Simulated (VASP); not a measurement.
# HfRu (Pm-3m) in VASP: a series of runs

Runs on HfRu. Level: PBEsol. Tasks: single point.

Program: VASP 6.6.1. These are calculated values, not measurements. Logs are shortened: lines on timing, memory, paths and dates and some standing lists are left out, and cuts for length are marked.

## Step 1: The cell of the first run

Symmetry: Pm-3m, No. 221, cubic system. Conventional cell: a = 3.167 Å, b = 3.167 Å, c = 3.167 Å, α = 90.00°, β = 90.00°, γ = 90.00°. Hf (site symmetry m-3m) has 8 Ru at 2.74 Å and 6 Hf at 3.17 Å within 3.6 Å. Within 3.6 Å of Ru (site symmetry m-3m) lie 8 Hf at 2.74 Å and 6 Ru at 3.17 Å.

## Step 2: Single point, PBEsol

Input file INCAR:

```
SYSTEM = HfRu
PREC = Accurate ; ENCUT = 520
EDIFF = 1E-6 ; ISMEAR = -1
SIGMA = 0.15 ; LREAL = .False.
LASPH = .True. ; NELM = 80
ALGO = Normal ; ISIF = 2
LWAVE = .False. ; LCHARG = .False.
GGA = PS ; NBANDS = 19
```

Input file KPOINTS:

```
Automatic mesh
0
Gamma
  7 7 7
  0 0 0
```

Input file POSCAR:

```
HfRu
1.0
    3.1670018895      0.0000000000      0.0000000000
    0.0000000000      3.1670018895      0.0000000000
    0.0000000000      0.0000000000      3.1670018895
Hf Ru
1 1
Direct
    0.0000000000      0.0000000000      0.0000000000
    0.5000000000      0.5000000000      0.5000000000
```

Potentials or basis: VASP PAW PBE potentials, release 64 (Hf_pv, Ru_pv).

Run with:

```sh
cat potpaw_PBE.64/Hf_pv/POTCAR potpaw_PBE.64/Ru_pv/POTCAR > POTCAR
mpirun -np 1 vasp_std > vasp.out
```

OUTCAR:

```text
SYSTEM = HfRu
   PREC = Accurate
   ENCUT = 520
   EDIFF = 1E-6
   ISMEAR = -1
   LREAL = .False.
   LASPH = .True.
   NELM = 80
   ISIF = 2
   GGA = PS

 ion  position               nearest neighbor table
   1  0.000  0.000  0.000-   2 2.74   2 2.74   2 2.74   2 2.74   2 2.74   2 2.74   2 2.74   2 2.74

   2  0.500  0.500  0.500-   1 2.74   1 2.74   1 2.74   1 2.74   1 2.74   1 2.74   1 2.74   1 2.74

  LATTYP: Found a simple cubic cell.
 ALAT       =     3.1670018895

  Lattice vectors:

 A1 = (   3.1670018895,   0.0000000000,   0.0000000000)
 A2 = (   0.0000000000,   3.1670018895,   0.0000000000)
 A3 = (   0.0000000000,   0.0000000000,   3.1670018895)

Analysis of symmetry for initial positions (statically):
=====================================================================
 Subroutine PRICEL returns:
 Original cell was already a primitive cell.

 Routine SETGRP: Setting up the symmetry group for a
 simple cubic supercell.

 Subroutine GETGRP returns: Found 48 space group operations
 (whereof 48 operations were pure point group operations)
 out of a pool of 48 trial point group operations.

The static configuration has the point symmetry O_h .

Analysis of symmetry for dynamics (positions and initial velocities):
=====================================================================
 Subroutine PRICEL returns:
 Original cell was already a primitive cell.

 Routine SETGRP: Setting up the symmetry group for a
 simple cubic supercell.

 Subroutine GETGRP returns: Found 48 space group operations
 (whereof 48 operations were pure point group operations)
 out of a pool of 48 trial point group operations.

The dynamic configuration has the point symmetry O_h .

 Subroutine INISYM returns: Found 48 space group operations
 (whereof 48 operations are pure point group operations),
 and found     1 'primitive' translations

----------------------------------------------------------------------------------------

                                     Primitive cell

  volume of cell :      31.7647

  direct lattice vectors                    reciprocal lattice vectors
     3.167001889  0.000000000  0.000000000     0.315756048  0.000000000  0.000000000
     0.000000000  3.167001889  0.000000000     0.000000000  0.315756048  0.000000000
     0.000000000  0.000000000  3.167001889     0.000000000  0.000000000  0.315756048

  length of vectors
     3.167001889  3.167001889  3.167001889     0.315756048  0.315756048  0.315756048

  position of ions in fractional coordinates (direct lattice)
     0.000000000  0.000000000  0.000000000
     0.500000000  0.500000000  0.500000000

  ion indices of the primitive-cell ions
   primitive index   ion index
                 1           1
                 2           2

----------------------------------------------------------------------------------------

 KPOINTS: Automatic mesh

Automatic generation of k-mesh.
 Grid dimensions read from file:
 generate k-points for:    7    7    7

 Generating k-lattice:

  Cartesian coordinates                     Fractional coordinates (reciprocal lattice)
     0.045108007  0.000000000  0.000000000     0.142857143  0.000000000  0.000000000
     0.000000000  0.045108007  0.000000000     0.000000000  0.142857143  0.000000000
     0.000000000  0.000000000  0.045108007     0.000000000  0.000000000  0.142857143

  Length of vectors
     0.045108007  0.045108007  0.045108007

  Shift w.r.t. Gamma in fractional coordinates (k-lattice)
     0.000000000  0.000000000  0.000000000

 Subroutine IBZKPT returns following result:
 ===========================================

 Found     20 irreducible k-points:

 Following reciprocal coordinates:
            Coordinates               Weight
  0.000000  0.000000  0.000000      1.000000
  0.142857  0.000000  0.000000      6.000000
  0.285714  0.000000  0.000000      6.000000
  0.428571  0.000000  0.000000      6.000000
  0.142857  0.142857  0.000000     12.000000
  0.285714  0.142857  0.000000     24.000000
[... 12 lines left out ...]
  0.428571  0.428571  0.285714     24.000000
  0.428571  0.428571  0.428571      8.000000
   k-points           NKPTS =     20   k-points in BZ     NKDIM =     20   number of bands    NBANDS=     19
   number of dos      NEDOS =    301   number of ions     NIONS =      2
   total plane-waves  NPLWV =  13824
   dimension x,y,z NGX =    24 NGY =   24 NGZ =   24
   dimension x,y,z NGXF=    48 NGYF=   48 NGZF=   48
   ions per type =               1   1
   NGX,Y,Z   is equivalent  to a cutoff of  12.60, 12.60, 12.60 a.u.
   NGXF,Y,Z  is equivalent  to a cutoff of  25.20, 25.20, 25.20 a.u.
 SYSTEM =  HfRu
   PREC   = accura    normal or accurate (medium, high low for compatibility)
   ISTART =      0    job   : 0-new  1-cont  2-samecut
   ICHARG =      2    charge: 1-file 2-atom 10-const
   ISPIN  =      1    spin polarized calculation?
   LNONCOLLINEAR =      F non collinear calculations
   LSORBIT =      F    spin-orbit coupling
   LASPH  =      T    aspherical Exc in radial PAW
   ENCUT  =  520.0 eV  38.22 Ry    6.18 a.u.   5.89  5.89  5.89*2*pi/ulx,y,z
   NELM   =     80;   NELMIN=  2; NELMDL= -5     # of ELM steps
   EDIFF  = 0.1E-05   stopping-criterion for ELM
   LREAL  =      F    real-space projection
   EDIFFG = 0.1E-04   stopping-criterion for IOM
   NSW    =      0    number of steps for IOM
   IBRION =     -1    ionic relax: 0-MD 1-quasi-New 2-CG
   NFREE  =      0    steps in history (QN), initial steepest desc. (CG)
   ISIF   =      2    stress and relaxation
   ISYM   =      2    0-nonsym 1-usesym 2-fastsym
   POTIM  = 0.5000    time-step for ionic-motion
   TEBEG  =    0.0;   TEEND  =   0.0 temperature during run
   PSTRESS=    0.0 pullay stress
   NELECT =      24.0000    total number of electrons
   NUPDOWN=      -1.0000    fix difference up-down
   EMIN   =  10.00;   EMAX   =-10.00  energy-range for DOS
   EFERMI =   0.00;   METHOD = LEGACY
   ISMEAR =    -1;   SIGMA  =   0.15  broadening in eV -4-tet -1-fermi 0-gaus
   EFERMI_NEDOS =   21; number of points for ismear=-14 and -15
   IALGO  =     38    algorithm
   IMIX   =      4    mixing-type and parameters
     AMIX     =   0.40;   BMIX     =  1.00
     AMIX_MAG =   1.60;   BMIX_MAG =  1.00
  volume/ion in A,a.u.               =      15.88       107.18
  Fermi-wavevector in a.u.,A,eV,Ry     =   1.491066  2.817707 30.249539  2.223278
  Thomas-Fermi vector in A             =   2.603768
   LORBIT       =      0    0 simple, 1 ext, 2 COOP (PROOUT), +10 PAW based schemes
   GGA     = PS    functional components
   LHFCALC =     F    Hartree Fock is set to
   AEXX    =    0.0000 exact exchange contribution
   IVDW    =     0    specifies the selected vdW correction
   LEPSILON=     F    determine dielectric tensor
   LRPA    =     F    only Hartree local field effects (RPA)
 non-spin polarized calculation
  energy-cutoff  :      520.00
  volume of cell :       31.76
 maximum number of plane-waves:       870
 NGX is ok and might be reduce to    24
   NGX = 11   NGY = 11   NGZ = 11

 number of electron      23.9999989 magnetization

 Free energy of the ion-electron system (eV)
  ---------------------------------------------------
  ext. energy  EPLUGINS =         0.00000000
  ---------------------------------------------------
  free energy    TOTEN  =       -22.24961011 eV

  energy without entropy =      -22.21014781  energy(sigma->0) =      -22.22987896

 E-fermi :   9.0810     XC(G=0): -13.1893

 val. band max:        8.8844650374   @ k =   0.4286   0.4286   0.1429
 cond. band min:       9.1906495571   @ k =   0.4286   0.1429   0.0000
 fundamental gap:      0.3061845198
 Fermi energy:         9.0809958948

 k-point     1 :       0.0000    0.0000    0.0000
  band No.  band energies     occupation
      1     -33.4865      2.00000
      2     -33.4865      2.00000
      3     -33.4865      2.00000
      4     -21.1333      2.00000
      5     -21.1333      2.00000
      6     -21.1333      2.00000
[... 11 lines left out ...]
     18      18.0521      0.00000
     19      18.0521      0.00000

 k-point     2 :       0.1429    0.0000    0.0000
  band No.  band energies     occupation
      1     -33.5058      2.00000
      2     -33.4834      2.00000
      3     -33.4834      2.00000
      4     -21.2318      2.00000
      5     -21.1318      2.00000
      6     -21.1318      2.00000
[... 11 lines left out ...]
     18      16.8585      0.00000
     19      20.0568      0.00000

 k-point     3 :       0.2857    0.0000    0.0000
  band No.  band energies     occupation
      1     -33.5488      2.00000
      2     -33.4764      2.00000
      3     -33.4764      2.00000
      4     -21.4469      2.00000
      5     -21.1285      2.00000
      6     -21.1285      2.00000
[... 11 lines left out ...]
     18      15.3497      0.00000
     19      20.0662      0.00000

 k-point     4 :       0.4286    0.0000    0.0000
  band No.  band energies     occupation
      1     -33.5831      2.00000
      2     -33.4709      2.00000
      3     -33.4709      2.00000
      4     -21.6137      2.00000
      5     -21.1258      2.00000
      6     -21.1258      2.00000
[... 11 lines left out ...]
     18      15.5672      0.00000
     19      20.0659      0.00000

 k-point     5 :       0.1429    0.1429    0.0000
  band No.  band energies     occupation
      1     -33.5072      2.00000
      2     -33.5000      2.00000
      3     -33.4805      2.00000
      4     -21.2431      2.00000
      5     -21.2090      2.00000
      6     -21.1288      2.00000
[... 11 lines left out ...]
     18      17.8359      0.00000
     19      19.3973      0.00000

 k-point     6 :       0.2857    0.1429    0.0000
  band No.  band energies     occupation
      1     -33.5490      2.00000
      2     -33.4982      2.00000
      3     -33.4739      2.00000
      4     -21.4340      2.00000
      5     -21.2112      2.00000
      6     -21.1220      2.00000
[... 11 lines left out ...]
     18      16.3016      0.00000
     19      20.0649      0.00000

 k-point     7 :       0.4286    0.1429    0.0000
  band No.  band energies     occupation
      1     -33.5845      2.00000
      2     -33.4946      2.00000
      3     -33.4687      2.00000
      4     -21.5921      2.00000
      5     -21.2028      2.00000
      6     -21.1166      2.00000
[... 11 lines left out ...]
     18      15.7677      0.00000
     19      20.0654      0.00000

 k-point     8 :       0.2857    0.2857    0.0000
  band No.  band energies     occupation
      1     -33.5536      2.00000
      2     -33.5425      2.00000
      3     -33.4683      2.00000
      4     -21.4245      2.00000
      5     -21.3730      2.00000
      6     -21.1074      2.00000
[... 168 lines left out ...]
 k-point    16 :       0.4286    0.4286    0.1429
  band No.  band energies     occupation
      1     -33.5863      2.00000
      2     -33.5848      2.00000
      3     -33.4815      2.00000
      4     -21.5091      2.00000
      5     -21.5020      2.00000
      6     -21.1673      2.00000
[... 11 lines left out ...]
     18      16.8923      0.00000
     19      19.7651      0.00000

 k-point    17 :       0.2857    0.2857    0.2857
  band No.  band energies     occupation
      1     -33.5403      2.00000
      2     -33.5403      2.00000
      3     -33.5403      2.00000
      4     -21.3783      2.00000
      5     -21.3764      2.00000
      6     -21.3764      2.00000
[... 11 lines left out ...]
     18      19.6746      0.00000
     19      20.0824      0.00000

 k-point    18 :       0.4286    0.2857    0.2857
  band No.  band energies     occupation
      1     -33.5799      2.00000
      2     -33.5392      2.00000
      3     -33.5329      2.00000
      4     -21.5210      2.00000
      5     -21.3784      2.00000
      6     -21.3518      2.00000
[... 11 lines left out ...]
     18      18.4252      0.00000
     19      20.0395      0.00000

 k-point    19 :       0.4286    0.4286    0.2857
  band No.  band energies     occupation
      1     -33.5758      2.00000
      2     -33.5757      2.00000
      3     -33.5295      2.00000
      4     -21.5095      2.00000
      5     -21.5088      2.00000
      6     -21.3607      2.00000
[... 11 lines left out ...]
     18      18.6689      0.00000
     19      19.0555      0.00000

 k-point    20 :       0.4286    0.4286    0.4286
  band No.  band energies     occupation
      1     -33.5691      2.00000
      2     -33.5673      2.00000
      3     -33.5673      2.00000
      4     -21.5144      2.00000
      5     -21.5144      2.00000
      6     -21.5066      2.00000
[... 11 lines left out ...]
     18      17.8561      0.00000
     19      20.1300      0.00000

------------------------ aborting loop because EDIFF is reached ----------------------------------------

  FORCE on cell =-STRESS in cart. coord.  units (eV):
  Direction    XX          YY          ZZ          XY          YZ          ZX
  --------------------------------------------------------------------------------------
  -------------------------------------------------------------------------------------
  Total        1.6156159      1.6156159      1.6156159     -0.0000000      0.0000000     -0.0000000
  in kB       81.4898901     81.4898901     81.4898901     -0.0000000      0.0000000     -0.0000000
  external PRESSURE =      81.4898901 kB  Pullay stress =       0.0000000 kB

 VOLUME and BASIS-vectors are now :
 -----------------------------------------------------------------------------
  energy-cutoff  :      520.00
  volume of cell :       31.76
      direct lattice vectors                 reciprocal lattice vectors
     3.167001889  0.000000000  0.000000000     0.315756048  0.000000000  0.000000000
     0.000000000  3.167001889  0.000000000     0.000000000  0.315756048  0.000000000
     0.000000000  0.000000000  3.167001889     0.000000000  0.000000000  0.315756048

 POSITION                                       TOTAL-FORCE (eV/Angst)
 -----------------------------------------------------------------------------------
      0.00000      0.00000      0.00000         0.000000      0.000000      0.000000
      1.58350      1.58350      1.58350         0.000000      0.000000      0.000000
 -----------------------------------------------------------------------------------
    total drift:                                0.000000     -0.000000     -0.000000

  FREE ENERGIE OF THE ION-ELECTRON SYSTEM (eV)
  ---------------------------------------------------
  free  energy   TOTEN  =       -22.2496101114 eV

  energy  without entropy=      -22.2101478113  energy(sigma->0) =      -22.22987896
```

Wall time 13 s (1 thread of Intel Xeon 8259CL, shared host); peak memory 0.14 GiB.

Results:

| Property | Result |
| --- | --- |
| Free energy | -22.2496 eV |
| Pressure | 8.1 GPa |
| Band gap on the k mesh | zero (band 12 reaches 9.30 eV, above the bottom of band 13 at 8.24 eV) |

Caveat: the PAW data sets were made with another functional, which shifts forces and pressure a little; spin-orbit coupling is left out, which moves the levels of the heavy elements.

[end of part 1 of 2]
